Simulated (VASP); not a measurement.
# GaP (P1) in VASP: notebook

Runs on GaP. Level: PBE. Tasks: single point.

Everything below comes from runs of VASP 6.6.1. Logs are shortened: lines on timing, memory, paths and dates and some standing lists are left out, and cuts for length are marked.

**1. The cell of the first run**

The typed cell holds 16 atoms: a = 7.810 Å, b = 7.810 Å, c = 7.810 Å, α = 60.00°, β = 60.00°, γ = 60.00°.

**2. Single point, PBE**

File INCAR:

```
SYSTEM = GaP
PREC     = Accurate       ! precision mode
ENCUT    = 520            ! plane-wave cutoff, eV
EDIFF    = 1E-6           ! SCF threshold, eV
ISMEAR   = -1             ! smearing method
SIGMA    = 0.1034         ! smearing width, eV
LREAL    = Auto         
LASPH    = .True.         ! aspherical terms in the spheres
NELM     = 100            ! most SCF steps
ALGO     = Normal         ! electronic algorithm
ISIF     = 2              ! what is computed and relaxed
LWAVE    = .False.        ! write WAVECAR
LCHARG   = .True.         ! write CHGCAR
GGA      = PE             ! functional
LELF     = .True.         ! ELF
LVHAR    = .True.       
NBANDS   = 86             ! bands
```

File KPOINTS:

```
Automatic mesh
0
Gamma
  4 4 4
  0 0 0
```

File POSCAR:

```
GaP
1.0
   -5.5222253305     -5.5222253305      0.0000000000
   -5.5222253305      0.0000000000     -5.5222253305
    0.0000000000     -5.5222253305     -5.5222253305
Ga P
8 8
Direct
    0.4918169171      0.4985818433      0.5054565867
    0.9567138791      0.5248956789      0.4878598041
    0.5003792142      0.0036479875      0.4969462426
    0.0178129404      0.0223996821      0.4802775455
    0.5207576902      0.4642862822      0.0151994046
    0.9830219544      0.4976672304      0.0073112649
    0.5203279607      0.0122848645      0.9784580281
    0.9959194464      0.0042828026      0.0097432088
    0.1414938591      0.1307571683      0.1101952603
    0.6407215082      0.0853194562      0.1415228706
    0.1329738632      0.6040980551      0.1302217612
    0.6186919159      0.6205261252      0.1296772578
    0.1329530531      0.1148873428      0.6383857877
    0.6461918135      0.1243505714      0.6091677857
    0.1146460469      0.6385098066      0.6330379863
    0.6021541388      0.6184181310      0.6499934892
```

Potentials or basis: VASP PAW PBE potentials, release 64 (Ga_d, P).

The run is started by

```console
$ cat potpaw_PBE.64/Ga_d/POTCAR potpaw_PBE.64/P/POTCAR > POTCAR
$ mpirun -np 1 vasp_std > vasp.out
```

OUTCAR:

```text
SYSTEM = GaP
   PREC = Accurate
   ENCUT = 520
   EDIFF = 1E-6
   ISMEAR = -1
   LREAL = Auto
   LASPH = .True.
   NELM = 100
   ISIF = 2
   GGA = PE

 ion  position               nearest neighbor table
   1  0.492  0.499  0.505-  16 2.39  14 2.40  12 2.40  15 2.41
   2  0.957  0.525  0.488-  16 2.28  11 2.31  13 2.64  15 2.66
   3  0.500  0.004  0.497-  10 2.28  13 2.35  14 2.42  16 2.46
   4  0.018  0.022  0.480-  13 2.35   9 2.36  14 2.37  15 2.46
   5  0.521  0.464  0.015-  16 2.35  12 2.36  10 2.42  11 2.47
   6  0.983  0.498  0.007-  12 2.32   9 2.35  15 2.39  11 2.42
[... 8 lines left out ...]
  15  0.115  0.639  0.633-   6 2.39   1 2.41   4 2.46   2 2.66
  16  0.602  0.618  0.650-   2 2.28   5 2.35   1 2.39   3 2.46

  LATTYP: Found a face centered cubic cell.
 ALAT       =    11.0444506610

  Lattice vectors:

 A1 = (  -5.5222253305,  -5.5222253305,   0.0000000000)
 A2 = (  -5.5222253305,   0.0000000000,  -5.5222253305)
 A3 = (   0.0000000000,  -5.5222253305,  -5.5222253305)

Analysis of symmetry for initial positions (statically):
=====================================================================
 Subroutine PRICEL returns:
 Original cell was already a primitive cell.

 Routine SETGRP: Setting up the symmetry group for a
 face centered cubic supercell.

 Subroutine GETGRP returns: Found  1 space group operations
 (whereof  1 operations were pure point group operations)
 out of a pool of 48 trial point group operations.

The static configuration has the point symmetry C_1 .

Analysis of symmetry for dynamics (positions and initial velocities):
=====================================================================
 Subroutine PRICEL returns:
 Original cell was already a primitive cell.

 Routine SETGRP: Setting up the symmetry group for a
 face centered cubic supercell.

 Subroutine GETGRP returns: Found  1 space group operations
 (whereof  1 operations were pure point group operations)
 out of a pool of 48 trial point group operations.

The dynamic configuration has the point symmetry C_1 .

 Subroutine INISYM returns: Found  1 space group operations
 (whereof  1 operations are pure point group operations),
 and found     1 'primitive' translations

----------------------------------------------------------------------------------------

                                     Primitive cell

  volume of cell :     336.8002

  direct lattice vectors                    reciprocal lattice vectors
    -5.522225331 -5.522225331  0.000000000    -0.090543209 -0.090543209  0.090543209
    -5.522225331  0.000000000 -5.522225331    -0.090543209  0.090543209 -0.090543209
     0.000000000 -5.522225331 -5.522225331     0.090543209 -0.090543209 -0.090543209

  length of vectors
     7.809605957  7.809605957  7.809605957     0.156825438  0.156825438  0.156825438

  position of ions in fractional coordinates (direct lattice)
     0.491816917  0.498581843  0.505456587
     0.956713879  0.524895679  0.487859804
     0.500379214  0.003647988  0.496946243
     0.017812940  0.022399682  0.480277546
     0.520757690  0.464286282  0.015199405
     0.983021954  0.497667230  0.007311265
[... 8 lines left out ...]
     0.114646047  0.638509807  0.633037986
     0.602154139  0.618418131  0.649993489

  ion indices of the primitive-cell ions
   primitive index   ion index
                 1           1
                 2           2
                 3           3
                 4           4
                 5           5
                 6           6
[... 8 lines left out ...]
                15          15
                16          16

----------------------------------------------------------------------------------------

 KPOINTS: Automatic mesh

Automatic generation of k-mesh.
 Grid dimensions read from file:
 generate k-points for:    4    4    4

 Generating k-lattice:

  Cartesian coordinates                     Fractional coordinates (reciprocal lattice)
    -0.022635802 -0.022635802  0.022635802     0.250000000  0.000000000  0.000000000
    -0.022635802  0.022635802 -0.022635802     0.000000000  0.250000000  0.000000000
     0.022635802 -0.022635802 -0.022635802     0.000000000  0.000000000  0.250000000

  Length of vectors
     0.039206359  0.039206359  0.039206359

  Shift w.r.t. Gamma in fractional coordinates (k-lattice)
     0.000000000  0.000000000  0.000000000

 Subroutine IBZKPT returns following result:
 ===========================================

 Found     36 irreducible k-points:

 Following reciprocal coordinates:
            Coordinates               Weight
  0.000000  0.000000  0.000000      1.000000
  0.250000  0.000000  0.000000      2.000000
  0.000000  0.250000  0.000000      2.000000
  0.000000  0.000000  0.250000      2.000000
  0.250000  0.250000  0.250000      2.000000
  0.500000  0.000000  0.000000      1.000000
[... 16 lines left out ...]
  0.250000  0.500000  0.500000      2.000000
  0.500000  0.000000  0.250000      2.000000
 [... further k-points ...]
   k-points           NKPTS =     36   k-points in BZ     NKDIM =     36   number of bands    NBANDS=     86
   number of dos      NEDOS =    301   number of ions     NIONS =     16
   total plane-waves  NPLWV = 216000
   dimension x,y,z NGX =    60 NGY =   60 NGZ =   60
   dimension x,y,z NGXF=   120 NGYF=  120 NGZF=  120
   ions per type =               8   8
   NGX,Y,Z   is equivalent  to a cutoff of  12.77, 12.77, 12.77 a.u.
   NGXF,Y,Z  is equivalent  to a cutoff of  25.54, 25.54, 25.54 a.u.
 SYSTEM =  GaP
   PREC   = accura    normal or accurate (medium, high low for compatibility)
   ISTART =      0    job   : 0-new  1-cont  2-samecut
   ICHARG =      2    charge: 1-file 2-atom 10-const
   ISPIN  =      1    spin polarized calculation?
   LNONCOLLINEAR =      F non collinear calculations
   LSORBIT =      F    spin-orbit coupling
   LASPH  =      T    aspherical Exc in radial PAW
   ENCUT  =  520.0 eV  38.22 Ry    6.18 a.u.  14.52 14.52 14.52*2*pi/ulx,y,z
   NELM   =    100;   NELMIN=  2; NELMDL= -5     # of ELM steps
   EDIFF  = 0.1E-05   stopping-criterion for ELM
   LREAL  =      T    real-space projection
   EDIFFG = 0.1E-04   stopping-criterion for IOM
   NSW    =      0    number of steps for IOM
   IBRION =     -1    ionic relax: 0-MD 1-quasi-New 2-CG
   NFREE  =      0    steps in history (QN), initial steepest desc. (CG)
   ISIF   =      2    stress and relaxation
   ISYM   =      2    0-nonsym 1-usesym 2-fastsym
   POTIM  = 0.5000    time-step for ionic-motion
   TEBEG  =    0.0;   TEEND  =   0.0 temperature during run
   PSTRESS=    0.0 pullay stress
   NELECT =     144.0000    total number of electrons
   NUPDOWN=      -1.0000    fix difference up-down
   EMIN   =  10.00;   EMAX   =-10.00  energy-range for DOS
   EFERMI =   0.00;   METHOD = LEGACY
   ISMEAR =    -1;   SIGMA  =   0.10  broadening in eV -4-tet -1-fermi 0-gaus
   EFERMI_NEDOS =   21; number of points for ismear=-14 and -15
   IALGO  =     38    algorithm
   IMIX   =      4    mixing-type and parameters
     AMIX     =   0.40;   BMIX     =  1.00
     AMIX_MAG =   1.60;   BMIX_MAG =  1.00
  volume/ion in A,a.u.               =      21.05       142.05
  Fermi-wavevector in a.u.,A,eV,Ry     =   1.233308  2.330614 20.695122  1.521049
  Thomas-Fermi vector in A             =   2.368043
   LORBIT       =      0    0 simple, 1 ext, 2 COOP (PROOUT), +10 PAW based schemes
   GGA     = PE    functional components
   LHFCALC =     F    Hartree Fock is set to
   AEXX    =    0.0000 exact exchange contribution
   IVDW    =     0    specifies the selected vdW correction
   LEPSILON=     F    determine dielectric tensor
   LRPA    =     F    only Hartree local field effects (RPA)
 non-spin polarized calculation
  energy-cutoff  :      520.00
  volume of cell :      336.80
 maximum number of plane-waves:      9185
 NGX is ok and might be reduce to    60
   NGX = 29   NGY = 29   NGZ = 29

 number of electron     143.9999995 magnetization

 Free energy of the ion-electron system (eV)
  ---------------------------------------------------
  ext. energy  EPLUGINS =         0.00000000
  ---------------------------------------------------
  free energy    TOTEN  =       -71.84705977 eV

  energy without entropy =      -71.84507049  energy(sigma->0) =      -71.84606513

 E-fermi :   5.0352     XC(G=0):  -9.6672

 val. band max:        4.6381479221   @ k =   0.0000   0.0000   0.0000
 cond. band min:       5.4379506727   @ k =   0.0000   0.0000   0.0000
 fundamental gap:      0.7998027506
 Fermi energy:         5.0352446793

 k-point     1 :       0.0000    0.0000    0.0000
  band No.  band energies     occupation
      1     -10.6364      2.00000
      2     -10.5505      2.00000
      3     -10.5359      2.00000
      4     -10.5134      2.00000
      5     -10.5051      2.00000
      6     -10.4783      2.00000
[... 76 lines left out ...]
     83       6.3883      0.00000
     84       8.0286      0.00000

 k-point     2 :       0.2500    0.0000    0.0000
  band No.  band energies     occupation
      1     -10.6342      2.00000
      2     -10.5491      2.00000
      3     -10.5344      2.00000
      4     -10.5125      2.00000
      5     -10.5041      2.00000
      6     -10.4764      2.00000
[... 1903 lines left out ...]
     83       8.4883      0.00000
     84       8.5308      0.00000

 k-point    24 :       0.5000    0.0000    0.2500
  band No.  band energies     occupation
      1     -10.6298      2.00000
      2     -10.5451      2.00000
      3     -10.5333      2.00000
      4     -10.5152      2.00000
      5     -10.5006      2.00000
      6     -10.4762      2.00000
[... 76 lines left out ...]
     83       8.4704      0.00000
     84       8.5474      0.00000

 [... further k-points ...]

 [bands above 84 left out]

------------------------ aborting loop because EDIFF is reached ----------------------------------------

  FORCE on cell =-STRESS in cart. coord.  units (eV):
  Direction    XX          YY          ZZ          XY          YZ          ZX
  --------------------------------------------------------------------------------------
  -------------------------------------------------------------------------------------
  Total       -0.6448556     -0.7596978     -0.0629106      1.1796459      1.4681945     -2.7330731
  in kB       -3.0676139     -3.6139246     -0.2992692      5.6116410      6.9842827    -13.0013804
  external PRESSURE =      -2.3269359 kB  Pullay stress =       0.0000000 kB

 VOLUME and BASIS-vectors are now :
 -----------------------------------------------------------------------------
  energy-cutoff  :      520.00
  volume of cell :      336.80
      direct lattice vectors                 reciprocal lattice vectors
    -5.522225331 -5.522225331  0.000000000    -0.090543209 -0.090543209  0.090543209
    -5.522225331  0.000000000 -5.522225331    -0.090543209  0.090543209 -0.090543209
     0.000000000 -5.522225331 -5.522225331     0.090543209 -0.090543209 -0.090543209

 POSITION                                       TOTAL-FORCE (eV/Angst)
 -----------------------------------------------------------------------------------
     -5.46921     -5.50717     -5.54453         0.305301      0.283321     -0.271274
     -8.18178     -7.97726     -5.59266        -0.634619     -2.233111      0.233214
     -2.78335     -5.50746     -2.76439         0.793800     -0.990114     -0.606118
     -0.22206     -2.75057     -2.77590         0.721551     -0.695701      0.408340
     -5.43963     -2.95968     -2.64783         0.480755      0.354427     -0.627418
     -8.17670     -5.46884     -2.78861        -0.986542     -0.177570      0.090025
[... 8 lines left out ...]
     -4.15910     -4.12888     -7.02177         0.347765      0.847289      0.753372
     -6.74028     -6.91464     -7.00445        -0.266274      0.607747      0.092311
 -----------------------------------------------------------------------------------
    total drift:                               -0.002173      0.002384     -0.001079

  FREE ENERGIE OF THE ION-ELECTRON SYSTEM (eV)
  ---------------------------------------------------
  free  energy   TOTEN  =       -71.8470597721 eV

  energy  without entropy=      -71.8450704917  energy(sigma->0) =      -71.84606513
```

Wall time 26 min (1 thread of Intel Xeon Platinum 8488C (Sapphire Rapids), shared host); peak memory 0.87 GiB.

What came out:

```yaml
Free_energy: -71.8471 eV
Pressure: -0.2 GPa
Largest_force: 2.333 eV/Å
Band_gap_on_the_k_mesh: 0.80 eV, direct
```

Forces in eV/Å, atoms in the order of the input:
```
Ga   0.305  0.283 -0.271
Ga  -0.635 -2.233  0.233
Ga   0.794 -0.990 -0.606
Ga   0.722 -0.696  0.408
Ga   0.481  0.354 -0.627
Ga  -0.987 -0.178  0.090
Ga   1.131  0.255  0.687
Ga  -0.153 -1.135  1.383
P    0.220 -0.092  0.044
P   -0.765  0.799 -0.561
P   -0.472  0.550 -0.245
P   -0.166  0.169 -0.442
P   -0.628  1.120 -0.762
P    0.071  0.337 -0.177
P    0.348  0.847  0.753
P   -0.266  0.608  0.092
```

Levels at points of the mesh, in eV from the valence-band top:
```tsv
k point	band 69	band 70	band 71	band 72	band 73	band 74	band 75	band 76
(0.00, 0.00, 0.00)	-1.07	-0.56	-0.25	0.00	0.80	0.92	1.04	1.09
(0.50, 0.00, 0.00)	-1.35	-1.06	-0.78	-0.39	1.31	1.62	1.73	1.82
(0.00, 0.50, 0.00)	-1.29	-1.21	-0.98	-0.51	1.15	1.63	1.72	1.78
(0.00, 0.00, 0.50)	-1.18	-0.92	-0.90	-0.48	1.47	1.67	1.69	1.93
(0.50, 0.50, 0.50)	-1.34	-1.00	-0.87	-0.56	1.47	1.60	1.61	1.85
(0.50, 0.50, 0.00)	-1.65	-1.40	-1.26	-1.02	1.68	1.73	2.54	2.56
(0.00, 0.50, 0.50)	-1.49	-1.43	-1.19	-1.08	1.66	1.82	2.43	2.54
(0.50, 0.00, 0.50)	-1.66	-1.48	-1.34	-0.90	1.66	1.75	2.42	2.47
```

Caveat: forces of over 1 eV/Å act on the atoms, so gaps and moduli don't describe the material at rest.

(Continued in part 2 of 2.)
